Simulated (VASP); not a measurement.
# MnAgO2 (R-3m) in VASP: single point with LDA+U

Aim: the single point of MnAgO2 with LDA+U.

All numbers are computed with VASP 6.6.1; they aren't measurements. Logs are shortened: lines on timing, memory, paths and dates and some standing lists are left out, and cuts for length are marked.

### Step 1. The cell of the first run

It takes space group R-3m (No. 166, trigonal). The conventional cell has a = 2.997 Å, b = 2.997 Å, c = 17.959 Å, α = 90.00°, β = 90.00°, γ = 120.00°. Mn (site symmetry -3m) has 6 O at 1.98 Å within 2.6 Å. Ag (site symmetry -3m) has 2 O at 2.03 Å within 2.7 Å. Within 2.6 Å of O (site symmetry 3m) lie 3 Mn at 1.98 Å and 1 Ag at 2.03 Å and 3 O at 2.59 Å.

### Step 2. Single point, LDA+U, collinear spin, ferromagnetic start

Contents of INCAR:

```
SYSTEM = MnAgO2
PREC = Accurate
ENCUT = 520
EDIFF = 1E-6
ISMEAR = -1
SIGMA = 0.02
LREAL = .False.
LASPH = .True.
NELM = 150
ALGO = Normal
ISIF = 2
LWAVE = .False.
LCHARG = .False.
ISPIN = 2
MAGMOM = 3.85 3.85 -0.01 -0.01 -0.06 -0.06 -0.06 -0.06
LORBIT = 11
LMAXMIX = 4
LDAU = .True.
LDAUTYPE = 2
LDAUL = 2 -1 -1
LDAUU = 4 0 0
LDAUJ = 0 0 0
LDAUPRINT = 1
NBANDS = 50
KPAR = 4
```

Contents of KPOINTS:

```
Automatic mesh
0
Gamma
  10 10 10
  0 0 0
```

Contents of POSCAR:

```
MnAgO2
1.0
    1.4986774100      0.8652618100     11.9723744000
   -1.4986774100      0.8652618100     11.9723744000
    0.0000000000     -1.7305236100     11.9723744000
Mn Ag O
2 2 4
Direct
    0.5000000000      0.5000000000      0.5000000000
    0.0000000000      0.0000000000      0.0000000000
    0.7500093300      0.7500093300      0.7500093300
    0.2499906700      0.2499906700      0.2499906700
    0.6935136700      0.6935136700      0.6935136700
    0.1934870000      0.1934870000      0.1934870000
    0.3064863300      0.3064863300      0.3064863300
    0.8065130000      0.8065130000      0.8065130000
```

Potentials or basis: VASP PAW LDA potentials, release 64 (Mn_pv, Ag, O).

Run with:

```console
$ cat potpaw_LDA.64/Mn_pv/POTCAR potpaw_LDA.64/Ag/POTCAR potpaw_LDA.64/O/POTCAR > POTCAR
$ mpirun -np 4 vasp_std > vasp.out
```

OUTCAR:

```text
SYSTEM = MnAgO2
   PREC = Accurate
   ENCUT = 520
   EDIFF = 1E-6
   ISMEAR = -1
   LREAL = .False.
   LASPH = .True.
   NELM = 150
   ISIF = 2
   ISPIN = 2
   LORBIT = 11

 ion  position               nearest neighbor table
   1  0.500  0.500  0.500-   6 1.98   6 1.98   8 1.98   8 1.98   6 1.98   8 1.98
   2  0.000  0.000  0.000-   5 1.98   5 1.98   7 1.98   7 1.98   5 1.98   7 1.98
   3  0.750  0.750  0.750-   5 2.03   8 2.03
   4  0.250  0.250  0.250-   7 2.03   6 2.03
   5  0.694  0.694  0.694-   2 1.98   2 1.98   2 1.98   3 2.03
   6  0.193  0.193  0.193-   1 1.98   1 1.98   1 1.98   4 2.03
   7  0.306  0.306  0.306-   2 1.98   2 1.98   2 1.98   4 2.03
   8  0.807  0.807  0.807-   1 1.98   1 1.98   1 1.98   3 2.03

  LATTYP: Found a trigonal (rhomboedric) cell.
 ALAT       =    12.0967954745
 COS(alpha) =     0.9693023138

  Lattice vectors:

 A1 = (   1.4986774100,   0.8652618100,  11.9723744000)
 A2 = (  -1.4986774100,   0.8652618100,  11.9723744000)
 A3 = (   0.0000000000,  -1.7305236100,  11.9723744000)

Analysis of symmetry for initial positions (statically):
=====================================================================
 Subroutine PRICEL returns:
 Original cell was already a primitive cell.

 Routine SETGRP: Setting up the symmetry group for a
 trigonal (rhombohedral) supercell.

 Subroutine GETGRP returns: Found 12 space group operations
 (whereof 12 operations were pure point group operations)
 out of a pool of 12 trial point group operations.

The static configuration has the point symmetry D_3d.

Analysis of symmetry for dynamics (positions and initial velocities):
=====================================================================
 Subroutine PRICEL returns:
 Original cell was already a primitive cell.

 Routine SETGRP: Setting up the symmetry group for a
 trigonal (rhombohedral) supercell.

 Subroutine GETGRP returns: Found 12 space group operations
 (whereof 12 operations were pure point group operations)
 out of a pool of 12 trial point group operations.

The dynamic configuration has the point symmetry D_3d.

Analysis of structural, dynamic, and magnetic symmetry:
=====================================================================
 Subroutine PRICEL returns:
 Original cell was already a primitive cell.

 Routine SETGRP: Setting up the symmetry group for a
 trigonal (rhombohedral) supercell.

 Subroutine GETGRP returns: Found 12 space group operations
 (whereof 12 operations were pure point group operations)
 out of a pool of 12 trial point group operations.

[... 219 lines left out ...]

 number of electron      72.0000020 magnetization       7.9994743

 Free energy of the ion-electron system (eV)
  ---------------------------------------------------
  ext. energy  EPLUGINS =         0.00000000
  ---------------------------------------------------
  free energy    TOTEN  =       -54.32383315 eV

  energy without entropy =      -54.32014865  energy(sigma->0) =      -54.32199090

 E-fermi :   6.7957     XC(G=0): -12.2900

 val. band max:        6.7898152369   @ k =   0.5000   0.4000   0.3000
 cond. band min:       6.7964737159   @ k =  -0.2000   0.2000   0.0000
 fundamental gap:      0.0066584789
 Fermi energy:         6.7956847220

 spin component 1

 k-point     1 :       0.0000    0.0000    0.0000
  band No.  band energies     occupation
      1     -43.4831      1.00000
      2     -43.4800      1.00000
      3     -43.4255      1.00000
      4     -43.4255      1.00000
      5     -43.4225      1.00000
      6     -43.4225      1.00000
[... 2441 lines left out ...]
     47      15.4113      0.00000
     48      15.5968      0.00000

 [... further k-points ...]

 [bands above 48 left out]

------------------------ aborting loop because EDIFF is reached ----------------------------------------

  FORCE on cell =-STRESS in cart. coord.  units (eV):
  Direction    XX          YY          ZZ          XY          YZ          ZX
  --------------------------------------------------------------------------------------
  -------------------------------------------------------------------------------------
  Total        2.7439766      2.7439766      3.8489964      0.0000000      0.0000000      0.0000000
  in kB       47.1958431     47.1958432     66.2019607      0.0000000      0.0000000      0.0000000
  external PRESSURE =      53.5312157 kB  Pullay stress =       0.0000000 kB

 VOLUME and BASIS-vectors are now :
 -----------------------------------------------------------------------------
  energy-cutoff  :      520.00
  volume of cell :       93.15
      direct lattice vectors                 reciprocal lattice vectors
     1.498677410  0.865261810 11.972374400     0.333627502  0.192619928  0.027841873
    -1.498677410  0.865261810 11.972374400    -0.333627502  0.192619928  0.027841873
     0.000000000 -1.730523610 11.972374400     0.000000000 -0.385239855  0.027841874

 POSITION                                       TOTAL-FORCE (eV/Angst)
 -----------------------------------------------------------------------------------
      0.00000      0.00000     17.95856         0.000000      0.000000      0.000000
      0.00000      0.00000      0.00000         0.000000      0.000000      0.000000
      0.00000      0.00000     26.93818         0.000000      0.000000      0.001253
      0.00000      0.00000      8.97895         0.000000     -0.000000     -0.001253
      0.00000      0.00000     24.90902         0.000000      0.000000      0.381833
      0.00000      0.00000      6.94950         0.000000      0.000000      0.395598
      0.00000      0.00000     11.00811         0.000000     -0.000000     -0.381833
      0.00000      0.00000     28.96763         0.000000     -0.000000     -0.395598
 -----------------------------------------------------------------------------------
    total drift:                               -0.000000     -0.000000     -0.000000

  FREE ENERGIE OF THE ION-ELECTRON SYSTEM (eV)
  ---------------------------------------------------
  free  energy   TOTEN  =       -54.3238331523 eV

  energy  without entropy=      -54.3201486454  energy(sigma->0) =      -54.32199090

 total charge

# of ion       s       p       d       tot
------------------------------------------
    1        0.305   6.362   4.924  11.591
    2        0.305   6.361   4.923  11.590
    3        0.430   0.312   9.155   9.897
    4        0.430   0.312   9.155   9.897
    5        1.559   3.450   0.000   5.009
    6        1.559   3.450   0.000   5.009
    7        1.559   3.450   0.000   5.009
    8        1.559   3.450   0.000   5.009
--------------------------------------------------
tot          7.707  27.148  28.156  63.011

 magnetization (x)

# of ion       s       p       d       tot
------------------------------------------
    1        0.026   0.032   3.865   3.922
    2        0.026   0.032   3.866   3.923
    3        0.020   0.018  -0.012   0.026
    4        0.020   0.018  -0.012   0.026
    5        0.014  -0.061   0.000  -0.047
    6        0.014  -0.061   0.000  -0.047
    7        0.014  -0.061   0.000  -0.047
    8        0.014  -0.061   0.000  -0.047
--------------------------------------------------
tot          0.150  -0.145   7.706   7.710
```

stdout:

```text
POSCAR found type information on POSCAR MnAgO
 POSCAR found :  3 types and       8 ions
 scaLAPACK will be used
 LDA part: xc-table for (Slater(with rela. corr.)+CA(PZ))
 , standard interpolation
 POSCAR, INCAR and KPOINTS ok, starting setup
 FFT: planning ... GRIDC
 FFT: planning ... GRID_SOFT
 FFT: planning ... GRID
 WAVECAR not read
 entering main loop
```

Run time: 1.7 h. Hardware: 4 MPI ranks of Intel Xeon Platinum 8259CL at 2.50GHz (Skylake/Cascade Lake), shared host; peak memory 1.8 GiB.

What came out:

| Item | Value |
| --- | --- |
| Free energy | -54.3238 eV |
| Pressure | 5.4 GPa |
| Largest force | 0.396 eV/Å |
| Band gap on the k mesh | zero (filled and empty bands overlap) |
| Net moment | 8.00 μB per cell |
| Site moments | Mn +3.92; Ag +0.03; O -0.05 μB |
| Valence electrons inside the program's atomic spheres | Mn 11.59; Ag 9.90; O 5.01 |

Forces in eV/Å, atoms in the order of the input:
```
Mn   0.000  0.000  0.000
Mn   0.000  0.000  0.000
Ag   0.000  0.000  0.001
Ag   0.000  0.000 -0.001
O    0.000  0.000  0.382
O    0.000  0.000  0.396
O    0.000  0.000 -0.382
O    0.000  0.000 -0.396
```

Stress tensor (GPa, compression positive):
```
4.72 0.00 0.00
0.00 4.72 0.00
0.00 0.00 6.62
```

Eigenvalues of the final occupation matrices:
```
    site  spin  trace               eigenvalues
site 1 d     1   4.41  0.78 0.78 0.95 0.95 0.95
site 1 d     2   0.54  0.04 0.05 0.05 0.20 0.20
site 2 d     1   4.41  0.78 0.78 0.95 0.95 0.95
site 2 d     2   0.54  0.04 0.05 0.05 0.20 0.20
```

Caveat: the cell stands under pressure; only a ferromagnetic start was run, and an antiferromagnetic order may lie lower in energy. The state reached can hang on the start; a lower one may exist.
